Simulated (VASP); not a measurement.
# YF3 (Pnma) in VASP: further runs, part 2 of 2

VASP 6.6.1. The steps go on from the part before.

## (3) Relaxation of shape and atoms at fixed volume, PBEsol (11.12 Å³/atom)

This run uses another cell than the first one, of 11.12 Å³/atom.

Contents of INCAR:

```
SYSTEM = YF3
PREC = Accurate ; ENCUT = 600
EDIFF = 1E-7 ; ISMEAR = 0
SIGMA = 0.02 ; LREAL = Auto
LASPH = .TRUE. ; NELM = 100
ALGO = Normal ; ISIF = 4
LWAVE = .FALSE. ; LCHARG = .FALSE.
GGA = PS ; IBRION = 2
NSW = 50 ; EDIFFG = -0.01
KPAR = 4
```

Contents of KPOINTS:

```
regular mesh
0
G
  4 4 6
  0 0 0
```

Contents of POSCAR:

```
YF3
1.0
    6.2521435287      0.0000000000      0.0000000000
    0.0000000000      6.7045025243      0.0000000000
    0.0000000000      0.0000000000      4.2436217719
Y F
4 12
Direct
    0.3697435018      0.2500000000      0.0644160343
    0.1302564982      0.7500000000      0.5644160343
    0.8697435018      0.2500000000      0.4355839657
    0.6302564982      0.7500000000      0.9355839657
    0.5212709011      0.2500000000      0.5838224255
    0.9787290989      0.7500000000      0.0838224255
    0.0212709011      0.2500000000      0.9161775745
    0.4787290989      0.7500000000      0.4161775745
    0.1665139105      0.0631340820      0.3846000938
    0.3334860895      0.9368659180      0.8846000938
    0.6665139105      0.4368659180      0.1153999062
    0.8334860895      0.5631340820      0.6153999062
    0.8334860895      0.9368659180      0.6153999062
    0.6665139105      0.0631340820      0.1153999062
    0.3334860895      0.5631340820      0.8846000938
    0.1665139105      0.4368659180      0.3846000938
```

Potentials or basis: VASP PAW PBE potentials, release 64 (Y_sv, F).

Started as:

```
> cat potpaw_PBE.64/Y_sv/POTCAR potpaw_PBE.64/F/POTCAR > POTCAR
> mpirun -np 4 vasp_std > vasp.out
```

OUTCAR:

```text
SYSTEM = YF3
   PREC = Accurate
   ENCUT = 600
   EDIFF = 1E-7
   ISMEAR = 0
   LREAL = Auto
   LASPH = .TRUE.
   NELM = 100
   ISIF = 4
   GGA = PS
   IBRION = 2
   NSW = 50
   EDIFFG = -0.01

 ion  position               nearest neighbor table
   1  0.370  0.250  0.064-   9 2.24  16 2.24  15 2.25  10 2.25   5 2.25  11 2.25  14 2.25   7 2.27
                             5 2.40   3 3.50   3 3.50   4 3.77   4 3.77   3 4.11   3 4.11   2 4.24
   2  0.130  0.750  0.564-  10 2.24  15 2.24   9 2.25  16 2.25   6 2.25  12 2.25  13 2.25   8 2.27
                             6 2.40   4 3.50   4 3.50   3 3.77   3 3.77   4 4.11   4 4.11   1 4.24
   3  0.870  0.250  0.436-  11 2.24  14 2.24  13 2.25  12 2.25   7 2.25   9 2.25  16 2.25   5 2.27
                             7 2.40   1 3.50   1 3.50   2 3.77   2 3.77   1 4.11   1 4.11   4 4.24
   4  0.630  0.750  0.936-  12 2.24  13 2.24  11 2.25  14 2.25   8 2.25  10 2.25  15 2.25   6 2.27
                             8 2.40   2 3.50   2 3.50   1 3.77   1 3.77   2 4.11   2 4.11   3 4.24
   5  0.521  0.250  0.584-   1 2.25   3 2.27   1 2.40
   6  0.979  0.750  0.084-   2 2.25   4 2.27   2 2.40
   7  0.021  0.250  0.916-   3 2.25   1 2.27   3 2.40
   8  0.479  0.750  0.416-   4 2.25   2 2.27   4 2.40
   9  0.167  0.063  0.385-   1 2.24   2 2.25   3 2.25
  10  0.333  0.937  0.885-   2 2.24   1 2.25   4 2.25
  11  0.667  0.437  0.115-   3 2.24   4 2.25   1 2.25
  12  0.833  0.563  0.615-   4 2.24   3 2.25   2 2.25
  13  0.833  0.937  0.615-   4 2.24   3 2.25   2 2.25
  14  0.667  0.063  0.115-   3 2.24   4 2.25   1 2.25
  15  0.333  0.563  0.885-   2 2.24   1 2.25   4 2.25
  16  0.167  0.437  0.385-   1 2.24   2 2.25   3 2.25

  LATTYP: Found a simple orthorhombic cell.
 ALAT       =     4.2436217719
 B/A-ratio  =     1.4733036695
 C/A-ratio  =     1.5799010573

  Lattice vectors:

 A1 = (   0.0000000000,   0.0000000000,   4.2436217719)
 A2 = (   6.2521435287,   0.0000000000,   0.0000000000)
 A3 = (   0.0000000000,   6.7045025243,   0.0000000000)

Analysis of symmetry for initial positions (statically):
=====================================================================
 Subroutine PRICEL returns:
 Original cell was already a primitive cell.

 Routine SETGRP: Setting up the symmetry group for a
 simple orthorhombic supercell.

 Subroutine GETGRP returns: Found  8 space group operations
 (whereof  2 operations were pure point group operations)
 out of a pool of  8 trial point group operations.

The static configuration has the point symmetry S_2 .
 The point group associated with its full space group is D_2h.

Analysis of symmetry for dynamics (positions and initial velocities):
=====================================================================
 Subroutine PRICEL returns:
 Original cell was already a primitive cell.

 Routine SETGRP: Setting up the symmetry group for a
 simple orthorhombic supercell.

 Subroutine GETGRP returns: Found  8 space group operations
 (whereof  2 operations were pure point group operations)
 out of a pool of  8 trial point group operations.

The dynamic configuration has the point symmetry S_2 .
 The point group associated with its full space group is D_2h.

 Subroutine INISYM returns: Found  8 space group operations
 (whereof  2 operations are pure point group operations),
 and found     1 'primitive' translations

----------------------------------------------------------------------------------------

                                     Primitive cell

  volume of cell :     177.8821

[... 115 lines left out ...]
   NELM   =    100;   NELMIN=  2; NELMDL= -5     # of ELM steps
   EDIFF  = 0.1E-06   stopping-criterion for ELM
   LREAL  =      T    real-space projection
   EDIFFG = -.1E-01   stopping-criterion for IOM
   NSW    =     50    number of steps for IOM
   IBRION =      2    ionic relax: 0-MD 1-quasi-New 2-CG
   NFREE  =      1    steps in history (QN), initial steepest desc. (CG)
   ISIF   =      4    stress and relaxation
   ISYM   =      2    0-nonsym 1-usesym 2-fastsym
   POTIM  = 0.5000    time-step for ionic-motion
   TEBEG  =    0.0;   TEEND  =   0.0 temperature during run
   PSTRESS=    0.0 pullay stress
   NELECT =     128.0000    total number of electrons
   NUPDOWN=      -1.0000    fix difference up-down
   EMIN   =  10.00;   EMAX   =-10.00  energy-range for DOS
   EFERMI =   0.00;   METHOD = LEGACY
   ISMEAR =     0;   SIGMA  =   0.02  broadening in eV -4-tet -1-fermi 0-gaus
   EFERMI_NEDOS =   21; number of points for ismear=-14 and -15
   IALGO  =     38    algorithm
   IMIX   =      4    mixing-type and parameters
     AMIX     =   0.40;   BMIX     =  1.00
     AMIX_MAG =   1.60;   BMIX_MAG =  1.00
  volume/ion in A,a.u.               =      11.12        75.03
  Fermi-wavevector in a.u.,A,eV,Ry     =   1.467013  2.772253 29.281486  2.152128
  Thomas-Fermi vector in A             =   2.582682
   LORBIT       =      0    0 simple, 1 ext, 2 COOP (PROOUT), +10 PAW based schemes
   GGA     = PS    functional components
   LHFCALC =     F    Hartree Fock is set to
   AEXX    =    0.0000 exact exchange contribution
   IVDW    =     0    specifies the selected vdW correction
   LEPSILON=     F    determine dielectric tensor
   LRPA    =     F    only Hartree local field effects (RPA)
 conjugate gradient relaxation of ions
 non-spin polarized calculation
 Gauss-broadening in eV      SIGMA  =   0.02
  energy-cutoff  :      600.00
  volume of cell :      177.88
 maximum number of plane-waves:      5969
 NGX is ok and might be reduce to    50
   NGX = 25   NGY = 27   NGZ = 17

--------------------------------------- Ionic step        1  -------------------------------------------

 number of electron     127.9999987 magnetization

 Free energy of the ion-electron system (eV)
  ---------------------------------------------------
  ext. energy  EPLUGINS =         0.00000000
  ---------------------------------------------------
  free energy    TOTEN  =      -117.06421024 eV

  energy without entropy =     -117.06421024  energy(sigma->0) =     -117.06421024

------------------------ aborting loop because EDIFF is reached ----------------------------------------

  FORCE on cell =-STRESS in cart. coord.  units (eV):
  Direction    XX          YY          ZZ          XY          YZ          ZX
  --------------------------------------------------------------------------------------
  -------------------------------------------------------------------------------------
  Total       10.1986081      9.7486420      9.0344671      0.0000000      0.0000000      0.0000000
  in kB       91.8584938     87.8056650     81.3731178      0.0000000      0.0000000      0.0000000
  external PRESSURE =      87.0124255 kB  Pullay stress =       0.0000000 kB
[... 131 lines left out ...]
  FREE ENERGIE OF THE ION-ELECTRON SYSTEM (eV)
  ---------------------------------------------------
  free  energy   TOTEN  =      -117.0689918918 eV

  energy  without entropy=     -117.0689918918  energy(sigma->0) =     -117.06899189

[... ionic steps 4 to 7 ...]

--------------------------------------- Ionic step        8  -------------------------------------------

 number of electron     128.0000042 magnetization

------------------------ aborting loop because EDIFF is reached ----------------------------------------
[... 95 lines left out ...]
--------------------------------------- Ionic step       10  -------------------------------------------

 number of electron     128.0000041 magnetization

 Free energy of the ion-electron system (eV)
  ---------------------------------------------------
  ext. energy  EPLUGINS =         0.00000000
  ---------------------------------------------------
  free energy    TOTEN  =      -117.07357398 eV

  energy without entropy =     -117.07357398  energy(sigma->0) =     -117.07357398

 E-fermi :   0.1135     XC(G=0): -11.2689

 val. band max:        0.0140538226   @ k =   0.0000   0.0000   0.0000
 cond. band min:       8.2229630193   @ k =   0.0000   0.0000   0.5000
 fundamental gap:      8.2089091967
 Fermi energy:         0.1134737569

 k-point     1 :       0.0000    0.0000    0.0000
  band No.  band energies     occupation
      1     -38.2484      2.00000
      2     -38.2053      2.00000
      3     -38.1717      2.00000
      4     -38.1613      2.00000
      5     -21.7092      2.00000
      6     -21.5298      2.00000
[... 1885 lines left out ...]
     75       9.8535      0.00000
     76       9.8535      0.00000

 [... further k-points ...]

------------------------ aborting loop because EDIFF is reached ----------------------------------------

  FORCE on cell =-STRESS in cart. coord.  units (eV):
  Direction    XX          YY          ZZ          XY          YZ          ZX
  --------------------------------------------------------------------------------------
  -------------------------------------------------------------------------------------
  Total        9.1237667      9.1504516      9.1264274      0.0000000      0.0000000      0.0000000
  in kB       82.1774364     82.4177857     82.2014009      0.0000000      0.0000000      0.0000000
  external PRESSURE =      82.2655410 kB  Pullay stress =       0.0000000 kB
[... 31 lines left out ...]
  FREE ENERGIE OF THE ION-ELECTRON SYSTEM (eV)
  ---------------------------------------------------
  free  energy   TOTEN  =      -117.0735739821 eV

  energy  without entropy=     -117.0735739821  energy(sigma->0) =     -117.07357398

 reached required accuracy - stopping structural energy minimisation
```

Wall time 44 min (4 MPI ranks of Oxide Virtual Turin-like, shared host); peak memory 0.56 GiB.

What came out:

* Free energy: -117.0736 eV
* Energy gained by relaxing: 0.6 meV/atom
* Ionic steps: 10
* Pressure after relaxing: 8.2 GPa
* Largest force after relaxing: 0.007 eV/Å
* Band gap on the k mesh: 8.21 eV (least direct gap 8.22 eV)

Forces on the atoms (eV/Å):
```
Y   -0.005  0.000  0.005
Y    0.005  0.000  0.005
Y   -0.005  0.000 -0.005
Y    0.005  0.000 -0.005
F    0.000  0.000 -0.005
F    0.000  0.000 -0.005
F    0.000  0.000  0.005
F    0.000  0.000  0.005
F    0.002 -0.001 -0.002
F   -0.002  0.001 -0.002
F    0.002  0.001  0.002
F   -0.002 -0.001  0.002
F   -0.002  0.001  0.002
F    0.002 -0.001  0.002
F   -0.002 -0.001 -0.002
F    0.002  0.001 -0.002
```

Step by step:
```tsv
step	energy change (eV)	largest force (eV/Å)	pressure (GPa)	volume (Å³)
1	0.0000	0.0914	8.70	177.88
2	-0.0041	0.0420	8.55	177.88
3	-0.0048	0.0462	8.46	177.88
4	-0.0060	0.0331	8.42	177.88
5	-0.0074	0.0354	8.33	177.88
6	-0.0084	0.0241	8.28	177.88
7	-0.0088	0.0299	8.23	177.88
8	-0.0093	0.0137	8.23	177.88
9	-0.0093	0.0136	8.23	177.88
10	-0.0094	0.0073	8.23	177.88
```

Final structure:
```
Y F
1.0
     6.28783    0.00000    0.00000
     0.00000    6.70721    0.00000
     0.00000    0.00000    4.21783
Y F
4 12
Direct
  0.37002 0.25000 0.06538
  0.12998 0.75000 0.56538
  0.87002 0.25000 0.43462
  0.62998 0.75000 0.93462
  0.52044 0.25000 0.58058
  0.97956 0.75000 0.08058
  0.02044 0.25000 0.91942
  0.47956 0.75000 0.41942
  0.16800 0.06343 0.39026
  0.33200 0.93657 0.89026
  0.66800 0.43657 0.10974
  0.83200 0.56343 0.60974
  0.83200 0.93657 0.60974
  0.66800 0.06343 0.10974
  0.33200 0.56343 0.89026
  0.16800 0.43657 0.39026
```

Levels at points of the mesh, in eV from the valence-band top:
```tsv
k point	band 62	band 63	band 64	band 65	band 66	band 67
(0.00, 0.00, 0.00)	-0.12	-0.04	0.00	8.35	8.52	8.68
(0.50, 0.00, 0.00)	-0.13	-0.08	-0.08	8.56	8.56	8.79
(0.00, 0.50, 0.00)	-0.16	-0.14	-0.14	8.48	8.48	8.72
(0.50, 0.50, 0.00)	-0.12	-0.12	-0.12	8.72	8.72	8.72
(0.00, 0.00, 0.50)	-0.34	-0.01	-0.01	8.21	8.21	8.71
(0.50, 0.00, 0.50)	-0.47	-0.06	-0.06	8.26	8.26	8.80
(0.00, 0.50, 0.50)	-0.40	-0.08	-0.08	8.44	8.44	8.54
(0.50, 0.50, 0.50)	-0.23	-0.23	-0.23	8.60	8.60	8.60
```

Caveat: the PAW data sets were made with another functional, which shifts forces and pressure a little.
